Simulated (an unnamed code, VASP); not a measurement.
**SnS2 (SnS2 monolayer (from P6_3mc)) in two plane-wave programs**

Aim: how closely do two programs agree when they are given the same cell, functional and k mesh? The structure shown is the end of the unnamed-code relaxation below.

Calculated with the unnamed code; plane waves, with VASP 6.6.1 beside it; PBEsol.

### Step 1. Starting point

The cell holds 3 atoms: 1 Sn and 2 S. Cell: a = 3.646 Å, b = 3.646 Å, c = 29.644 Å, α = 90.0°, β = 90.0°, γ = 120.0°. Vacuum lies along c. The height across the vacuum is the one that the program set for its solve, not the one typed.

### Step 2. The unnamed code: relaxation, PBEsol

The unnamed code runs on its default PAW (the set named soft_2) files.

This run makes the geometry at which the two programs are then compared.

Contents of input.yaml:

```yaml
crystal:
  lattice:
    - [3.675847, 0.0, 0.0]
    - [-1.837923, 3.183377, 0.0]
    - [0.0, 0.0, 26.922064]
  atoms:
    - { symbol: Sn, position: [1.0, 1.0, 0.4999935] }
    - { symbol: S, position: [0.3333333, 0.6666667, 0.4457311] }
    - { symbol: S, position: [0.6666667, 0.3333333, 0.5542689] }
  periodic: [true, true, false]
basis:
  ecutwfc: 420
  xc_grid: 2
hamiltonian:
  xc: pbesol
kpoints:
  mp_grid: { grid: [10, 10, 1] }
scf:
  occupations: { method: fermi_dirac, width: 0.02 }
  max_iter: 100
relax:
  f_tol: 0.005
  max_steps: 60
  cell: {}
output:
  forces: true
checkpoint:
  write: "../cell.run"
  compress: false
  write_wavefunctions: false
  write_every: 100000
```

On the command line:

```
dft run input.yaml --threads 4 --pin off --max-ram 10362MiB --backend cpu --events-out ev --progress --plain --runs-dir out
```

Numbers of over 12 decimals in the logs are rounded to 6 here.

The program printed:

```text
Warning: crystal.periodic: the lattice vector that does not repeat stood 0.000° off the slab's normal, 26.922 Å along it as the deck builds it. The run solves the slab on a vector along the normal, 29.644 Å long, with every atom where it was (on the deck's vector they left 24.00 Å outside them, and the widest stretch free of ions among them is 1.46 Å). A fractional position that the run reports is one of the run's ce [...]
Warning: the atoms were moved onto the symmetric positions of the space group found under crystal.symmetry.tolerance 1.0e-5 (fractional; no operation is sought that the atoms, as they stand in a round, miss by more than twice it, and no atom is moved by as much as it), and the run uses the moved positions. Before a round's move an operation carried an atom to 2.33e-4 Å from where it should land, the largest such dist [...]
[...]
Crystal: 3 atoms, lattice volume = 340.828 Å³
Basis set: ecut = 420 eV, 6543 PW (Γ), exchange–correlation on 50×50×400 points (8 copies of the dense FFT grid, shifted against one another)
Initial density: handed on by an earlier stage of this run
Initial wavefunctions: those handed on with the density
iter 1 solved again at ethr=7.72e-6 eV; its pass at ethr=3.10e-3 eV (dr2=2.01e-3 eV) is discarded
SCF iter   1: F=—  HF=-7720.805167 eV  |F-HF|=—  |Δ(HF+E_count)|=         —  Δρ=7.46e-4  dr2=1.97e-3  ethr=7.72e-6  ⟨swp⟩=3.2  Hψ=2417  notcnv=0
preconditioner: auto → none  [insulator: Δε(μ)=1.510 eV  Ē_g=15.927 eV  σ=0.020 eV  W_gap=1.00  n_scr=16 (ndim 8)  ℏωp=10.3 eV  f_vac=0.770  D(μ)=0.00/eV (n_scr^D=0)  ε∞_Penn≈1.4]
SCF iter   2: F=—  HF=-7720.804468 eV  |F-HF|=—  |Δ(HF+E_count)|=   6.99e-4  Δρ=2.66e-4  dr2=2.26e-4  ethr=7.57e-6  ⟨swp⟩=2.4  Hψ=354  notcnv=0
SCF iter   3: F=—  HF=-7720.804423 eV  |F-HF|=—  |Δ(HF+E_count)|=   4.46e-5  Δρ=1.10e-4  dr2=1.25e-4  ethr=8.71e-7  ⟨swp⟩=3.6  Hψ=500  notcnv=0
SCF iter   4: F=—  HF=-7720.804393 eV  |F-HF|=—  |Δ(HF+E_count)|=   3.06e-5  Δρ=3.64e-5  dr2=2.89e-6  ethr=4.80e-7  ⟨swp⟩=2.4  Hψ=355  notcnv=0
SCF iter   5: F=—  HF=-7720.804393 eV  |F-HF|=—  |Δ(HF+E_count)|=   1.85e-7  Δρ=1.19e-5  dr2=4.33e-7  ethr=1.11e-8  ⟨swp⟩=3.3  Hψ=523  notcnv=0
SCF iter   6: F=-7720.804393 eV  HF=-7720.804393 eV  |F-HF|=1.40e-8  |Δ(HF+E_count)|=   1.32e-7  Δρ=2.83e-6  dr2=2.24e-8  ethr=1.15e-9  ⟨swp⟩=6.6  Hψ=1115  notcnv=0
SCF 2 converged in 6 iterations: F = -7720.804393 eV  dr2 = 2.24e-8
relax step   2: F+E_penalty+E_count = -7720.80439279 eV  Δ(F+E_penalty+E_count) = -3.458e-3 eV  max|allowed force component| = 1.212e-1 eV/Å  Δτ_max = 0.0250 Å  P = -0.162 N/m  Ω = 340.828 Å³  energy of the carried Pulay correction = +3.234e-4 eV  fix = [c, alpha, beta]  reactions: c -0.000 N/m  (6 SCF iters, dr2 threshold 3.00e-7 eV, accepted)
[...]
relax step   3: F+E_penalty+E_count = -7720.80510542 eV  Δ(F+E_penalty+E_count) = -7.126e-4 eV  max|allowed force component| = 7.558e-2 eV/Å  Δτ_max = 0.0164 Å  P = +0.292 N/m  Ω = 340.104 Å³  energy of the carried Pulay correction = +3.624e-4 eV  fix = [c, alpha, beta]  reactions: c +0.000 N/m  (5 SCF iters, dr2 threshold 3.00e-7 eV, accepted)
[...]
relax step   4: F+E_penalty+E_count = -7720.80573423 eV  Δ(F+E_penalty+E_count) = -6.288e-4 eV  max|allowed force component| = 9.054e-4 eV/Å  Δτ_max = 0.0047 Å  P = -0.004 N/m  Ω = 341.240 Å³  energy of the carried Pulay correction = +3.012e-4 eV  fix = [c, alpha, beta]  reactions: c -0.000 N/m  (4 SCF iters, dr2 threshold 3.00e-7 eV, accepted)
[...]
relax step   5: F+E_penalty+E_count = -7720.80543600 eV  Δ(F+E_penalty+E_count) = +2.982e-4 eV  max|allowed force component| = 7.107e-4 eV/Å  Δτ_max = 0.0000 Å  P = -0.004 N/m  Ω = 341.240 Å³  fix = [c, alpha, beta]  reactions: c -0.000 N/m  stress off target by 4.36e-3 N/m on what of the cell is left free  SCF on the basis re-selected at this cell (its energy is not comparable with the rows above)  (8 SCF iters)
basis re-selected at this cell: Δ(F+E_penalty+E_count) = +2.982e-4 eV, ΔP = -0.000 N/m vs the last step (what re-selecting the basis moved, of the pressure what is left beyond the Pulay correction that the steps carried, after the strain that the cell walked since its last selection, with what the two solves' SCF thresholds leave and, on support functions, any second-order correction that the steps lacked; it is no m [...]
SCF converged after 8 iterations
Free energy (F): -7720.805436 eV
Harris-Foulkes:  -7720.805436 eV  (|F-HF|=6.37e-12)
Internal energy: -7720.805436 eV  (E = F + TS)
E sigma→0 (E₀):  -7720.805436 eV
Fermi energy:    -5.985530 eV
--- Per-component energies (eV) ---
  E_band       = -459.037322
  E_kinetic    = 400.520211
  E_local      = -33601.163223  (includes V_loc(G=0)·N_el)
  E_nonlocal   = 29.103377
  E_hartree    = 16677.960115
  E_xc         = -569.201467
  E_vxc        = -269.138992  (∫ρ·V_xc dr)
  E_paw        = -5239.651071  (= ΣΔE_a)
  E_vpaw       = -374.278957  (= ΣTr[D̂ρ^β])
  E_aug_tail   = 0.000003  (compensation charges beyond the density's cutoff)
  E_ewald      = 14581.217881
  E_core_change = 0.408738  (= ΣΔE_core)
  E_smearing   = -0.000000  (= −TS)
  E_closure    = 0.000000  (closes the sum)
  Σ components = -7720.805436   (vs F -7720.805436, Δ=0.00e0)
--- Forces (eV/Å), atoms counted from 1 ---
  atom   1  Sn     0.00000000     0.00000000     0.00000000
  atom   2  S     -0.00000000     0.00000000     0.00071069
  atom   3  S      0.00000000     0.00000000    -0.00071069
  max |Σ_I F_I| component: 9.25e-18 eV/Å
--- 2D stress c σ (N/m, compression-positive) ---
       -0.004364      -0.000000      -0.000000
       -0.000000      -0.004364       0.000000
       -0.000000       0.000000      -0.000000
  P = ½ c Tr σ = -0.0044 N/m
--- Relaxed structure (4 steps of the walk, 4 accepted, 1 SCFs on fresh bases) ---
  F+E_penalty+E_count = -7720.80543600 eV   max|allowed force component| = 7.107e-4 eV/Å   (the final SCF, on the basis selected at the relaxed cell)
  cell:  # Å, volume = 341.2398 Å³
    - [3.645820, -2.86317030873975e-7, 0]
    - [-1.822910, 3.157373, 0]
    - [0, 0, 29.644123]
  atoms:
    - { symbol: Sn, position: [1.0, 1.0, 0.454086] }
    - { symbol: S, position: [0.333333, 0.666667, 0.404354] }
    - { symbol: S, position: [0.666667, 0.333333, 0.503818] }
```

Wall time 5.5 s (4 threads of Arm Neoverse V2, shared host); peak memory 0.62 GiB.

The column dr2 measures how far the density is from self-consistency, as an energy; F and HF (Harris–Foulkes) agree once it is small.

### Step 3. VASP: single point, PBEsol

The same cell, functional, mesh and smearing now go to VASP, with its own data sets.

Lines of VASP's logs that name or quote its potential files are left out.

Contents of INCAR:

```
SYSTEM = SnS2
PREC = Accurate
ENCUT = 400
EDIFF = 1E-06
NELM = 120
ISMEAR = -1
SIGMA = 0.02
LREAL = .FALSE.
ALGO = Normal
GGA = PS
NBANDS = 19
LORBIT = 11
LWAVE = .FALSE.
LCHARG = .FALSE.
ISIF = 2
LDIPOL = .TRUE.
IDIPOL = 3
DIPOL = 0.5 0.5 0.454
LVHAR = .TRUE.
LASPH = .TRUE.
GGA_COMPAT = .FALSE.
EFERMI = MIDGAP
NELMDL = -8
```

Contents of POSCAR:

```
SnS2
1.0
    3.6458201349     -0.0000002863      0.0000000000
   -1.8229098195      3.1573729976      0.0000000000
    0.0000000000      0.0000000000     29.6441231960
Sn S
1 2
Direct
    0.0000000000      0.0000000000      0.4540857417
    0.3333333333      0.6666666667      0.4043537582
    0.6666666667      0.3333333333      0.5038177252
```

Contents of KPOINTS:

```
Automatic mesh
0
Gamma
10 10 1
0 0 0
```

The projector-augmented-wave data sets are Sn_d and S (PBE family, release 64).

On the command line:

```
mpirun -np 1 vasp_std
```

The program printed:

```text
[banner, memory and clock lines left out]
running    1 mpi-ranks, on    1 nodes
 distrk:  each k-point on    1 cores,    1 groups
 distr:  one band on    1 cores,    1 groups

 POSCAR found type information on POSCAR SnS
 POSCAR found :  2 types and       3 ions
|                                                                             |
|               ----> ADVICE to this user running VASP <----                  |
|                                                                             |
|     You enforced a specific xc type in the INCAR file but a different       |
|     [... a line on the potential file left out ...]
|     I HOPE YOU KNOW WHAT YOU ARE DOING!                                     |
|                                                                             |

 LDA part: xc-table for (Slater+PW92), standard interpolation
 POSCAR, INCAR and KPOINTS ok, starting setup
 FFT: planning ... GRIDC
 FFT: planning ... GRID_SOFT
 FFT: planning ... GRID
 WAVECAR not read
 entering main loop
       N       E                     dE             d eps       ncg     rms          rms(c)
DAV:   1     0.169546232326E+03    0.16955E+03   -0.96478E+03   644   0.860E+02
DAV:   2     0.637809221971E+01   -0.16317E+03   -0.15834E+03   708   0.217E+02
DAV:   3    -0.141525201147E+02   -0.20531E+02   -0.20468E+02   687   0.885E+01
DAV:   4    -0.147076322702E+02   -0.55511E+00   -0.55403E+00   791   0.174E+01
DAV:   5    -0.147167697113E+02   -0.91374E-02   -0.91336E-02   819   0.208E+00
DAV:   6    -0.147169437507E+02   -0.17404E-03   -0.17404E-03   821   0.232E-01
DAV:   7    -0.147169552002E+02   -0.11449E-04   -0.11449E-04   831   0.435E-02
DAV:   8    -0.147169552734E+02   -0.73178E-07   -0.73188E-07   658   0.467E-03    0.838E+00
DAV:   9    -0.142814961772E+02    0.43546E+00   -0.90676E-01   810   0.110E+01    0.587E+00
DAV:  10    -0.142574419761E+02    0.24054E-01   -0.45556E-01   698   0.499E+00    0.865E-01
DAV:  11    -0.142413375785E+02    0.16104E-01   -0.86977E-02   737   0.304E+00    0.661E-01
DAV:  12    -0.142415201381E+02   -0.18256E-03   -0.48355E-03   607   0.448E-01    0.215E-01
DAV:  13    -0.142414855653E+02    0.34573E-04   -0.59073E-04   804   0.231E-01    0.114E-01
DAV:  14    -0.142414707366E+02    0.14829E-04   -0.13171E-04   729   0.790E-02    0.398E-02
[...]
DAV:  18    -0.142416220156E+02   -0.91819E-04   -0.14111E-05   585   0.163E-02    0.810E-03
DAV:  19    -0.142416307012E+02   -0.86856E-05   -0.46973E-07   636   0.612E-03    0.422E-03
DAV:  20    -0.142416472216E+02   -0.16520E-04   -0.53273E-07   566   0.374E-03    0.245E-03
DAV:  21    -0.142416519394E+02   -0.47178E-05   -0.10670E-07   614   0.227E-03    0.719E-04
DAV:  22    -0.142416565160E+02   -0.45766E-05   -0.12507E-07   566   0.103E-03    0.928E-04
DAV:  23    -0.142416583460E+02   -0.18300E-05   -0.20684E-08   572   0.486E-04    0.324E-04
DAV:  24    -0.142416597048E+02   -0.13588E-05   -0.23788E-08   539   0.484E-04    0.321E-04
DAV:  25    -0.142416602841E+02   -0.57930E-06   -0.66570E-09   542   0.546E-04
   1 F= -.14241660E+02 E0= -.14241660E+02  d E =-.858503E-18
```

Hardware: 1 MPI rank of Intel Xeon at 3.10GHz (Skylake/Cascade Lake), shared host.

Parts of OUTCAR (step 3):

```text
ion  position               nearest neighbor table
   1  0.000  0.000  0.454-   2 2.57   3 2.57   2 2.57   3 2.57   2 2.57   3 2.57
   2  0.333  0.667  0.404-   1 2.57   1 2.57   1 2.57
   3  0.667  0.333  0.504-   1 2.57   1 2.57   1 2.57

  LATTYP: Found a hexagonal cell.
 ALAT       =     3.6458201349
 C/A-ratio  =     8.1309889405

 Subroutine GETGRP returns: Found 12 space group operations
 (whereof  6 operations were pure point group operations)

The static configuration has the point symmetry C_3v.
 The point group associated with its full space group is D_3d.

 Found     14 irreducible k-points:

   k-points           NKPTS =     14   k-points in BZ     NKDIM =     14   number of bands    NBANDS=     19

   dimension x,y,z NGX =    24 NGY =   24 NGZ =  196
   dimension x,y,z NGXF=    48 NGYF=   48 NGZF=  392

   ENCUT  =  400.0 eV  29.40 Ry    5.42 a.u.   5.95  5.95 48.34*2*pi/ulx,y,z

   NELECT =      26.0000    total number of electrons

 k-points in reciprocal lattice and weights: Automatic mesh
   0.00000000  0.00000000  0.00000000       0.010
   0.10000000  0.00000000  0.00000000       0.060
   0.20000000  0.00000000  0.00000000       0.060
   0.30000000  0.00000000  0.00000000       0.060
   0.40000000  0.00000000  0.00000000       0.060
   0.50000000  0.00000000  0.00000000       0.030
   0.10000000  0.10000000  0.00000000       0.060
   0.20000000  0.10000000  0.00000000       0.120
   0.30000000  0.10000000  0.00000000       0.120
[...]
0.40000000  0.20000000  0.00000000       0.060
   0.30000000  0.30000000  0.00000000       0.060

 dipolmoment           0.000000      0.000000      0.000005 electrons x Angstroem

 average (electrostatic) potential at core
       1-110.5506       2 -94.7957       3 -94.7957

 E-fermi :  -3.7463

 k-point     1 :       0.0000    0.0000    0.0000
  band No.  band energies     occupation
    ...
      9      -5.4135      2.00000
     10      -4.9972      2.00000
     11      -4.9972      2.00000
     12      -4.5996      2.00000
     13      -4.5996      2.00000
     14      -2.0263      0.00000
     15      -0.7541      0.00000
     16       0.9149      0.00000
     17       0.9149      0.00000
     18       1.9198      0.00000
    ...

 k-point     2 :       0.1000    0.0000    0.0000
  band No.  band energies     occupation
    ...
      9      -5.8078      2.00000
     10      -5.3550      2.00000
     11      -5.3130      2.00000
     12      -5.0392      2.00000
     13      -4.5168      2.00000
     14      -1.6327      0.00000
     15      -0.2066      0.00000
     16       0.7620      0.00000
     17       1.1678      0.00000
     18       2.0248      0.00000
    ...

 k-point     3 :       0.2000    0.0000    0.0000
  band No.  band energies     occupation
    ...
      9      -7.0902      2.00000
     10      -5.9092      2.00000
     11      -5.8520      2.00000
     12      -5.2282      2.00000
     13      -4.5319      2.00000
     14      -1.6262      0.00000
     15       0.2588      0.00000
     16       1.4206      0.00000
     17       1.7006      0.00000
     18       2.2830      0.00000
    ...

  Total       -0.0280767     -0.0280767     -0.0202829     -0.0000000      0.0000000      0.0000000
  in kB       -0.1318247     -0.1318247     -0.0952318     -0.0000000      0.0000000      0.0000000
  external PRESSURE =      -0.1196271 kB  Pullay stress =       0.0000000 kB

  energy-cutoff  :      400.00
  volume of cell :      341.24
      direct lattice vectors                 reciprocal lattice vectors
     3.645820135 -0.000000286  0.000000000     0.274286720  0.158359483  0.000000000
    -1.822909819  3.157372998  0.000000000     0.000000025  0.316719009  0.000000000
     0.000000000  0.000000000 29.644123196     0.000000000  0.000000000  0.033733499

 POSITION                                       TOTAL-FORCE (eV/Angst)
 -----------------------------------------------------------------------------------
      0.00000      0.00000     13.46097        -0.000000      0.000000      0.000000
      0.00000      2.10492     11.98671        -0.000000     -0.000000     -0.001541
      1.82291      1.05246     14.93523         0.000000     -0.000000      0.001541
 -----------------------------------------------------------------------------------
    total drift:                                0.000000      0.000000      0.000065

  FREE ENERGIE OF THE ION-ELECTRON SYSTEM (eV)
  ---------------------------------------------------
  free  energy   TOTEN  =       -14.2416602841 eV

  energy  without entropy=      -14.2416602841  energy(sigma->0) =      -14.24166028

 vacuum level on the upper side and lower side of the slab         2.231         2.231

 total charge
# of ion       s       p       d       tot
------------------------------------------
    1        1.018   1.060  10.150  12.228
    2        1.358   2.318   0.000   3.677
    3        1.358   2.318   0.000   3.677
--------------------------------------------------
tot          3.735   5.697  10.150  19.582

[... 3 further parts left out ...]
```

### Step 4. Side by side

Known differences besides the potentials themselves: the unnamed code cuts the interaction across the vacuum, VASP repeats the sheet with a dipole correction (LDIPOL); the cutoff is 420 eV in the unnamed code and 400 eV in VASP; the unnamed code makes its cores anew for this functional, VASP keeps those of its PBE data sets. Total energies have different zeros and are not compared.

Both answers:

```csv
quantity,unnamed code,VASP,difference
gap on the k mesh (eV),1.540,1.541,-0.001
```

The largest component of a force difference here is 2 meV/Å. A gap on the mesh is an upper bound, since the band edges may lie between its points. Where the cell holds vacuum, a pressure given here is an average over it and none of the material.

### Step 5. Results

```
difference in gap on the k mesh (single point, PBEsol) : -9.8e-4 eV
```

The difference in gap on the k mesh is -9.8e-4 eV (single point, PBEsol), within the 0.08 eV picked in this series as the mark of a large difference. Such differences can come from data sets, numerical settings and the points named under the comparisons, not from the functional's error against experiment.

[Lines on the potential files, build, host, timing and source positions are cut from VASP's logs without a mark.]

[Logs are printed without paths, hosts, clocks, repeated set-up lines and the standing remarks that a program may print on its own settings, such as how far it seeks lower states.]

[Hosts, paths, dates, database ids (printed as entryN), source tags and the programs' standing remarks are cut or masked in the printed files.]

[VASP runs that did not converge can be left out without a line of their own.]
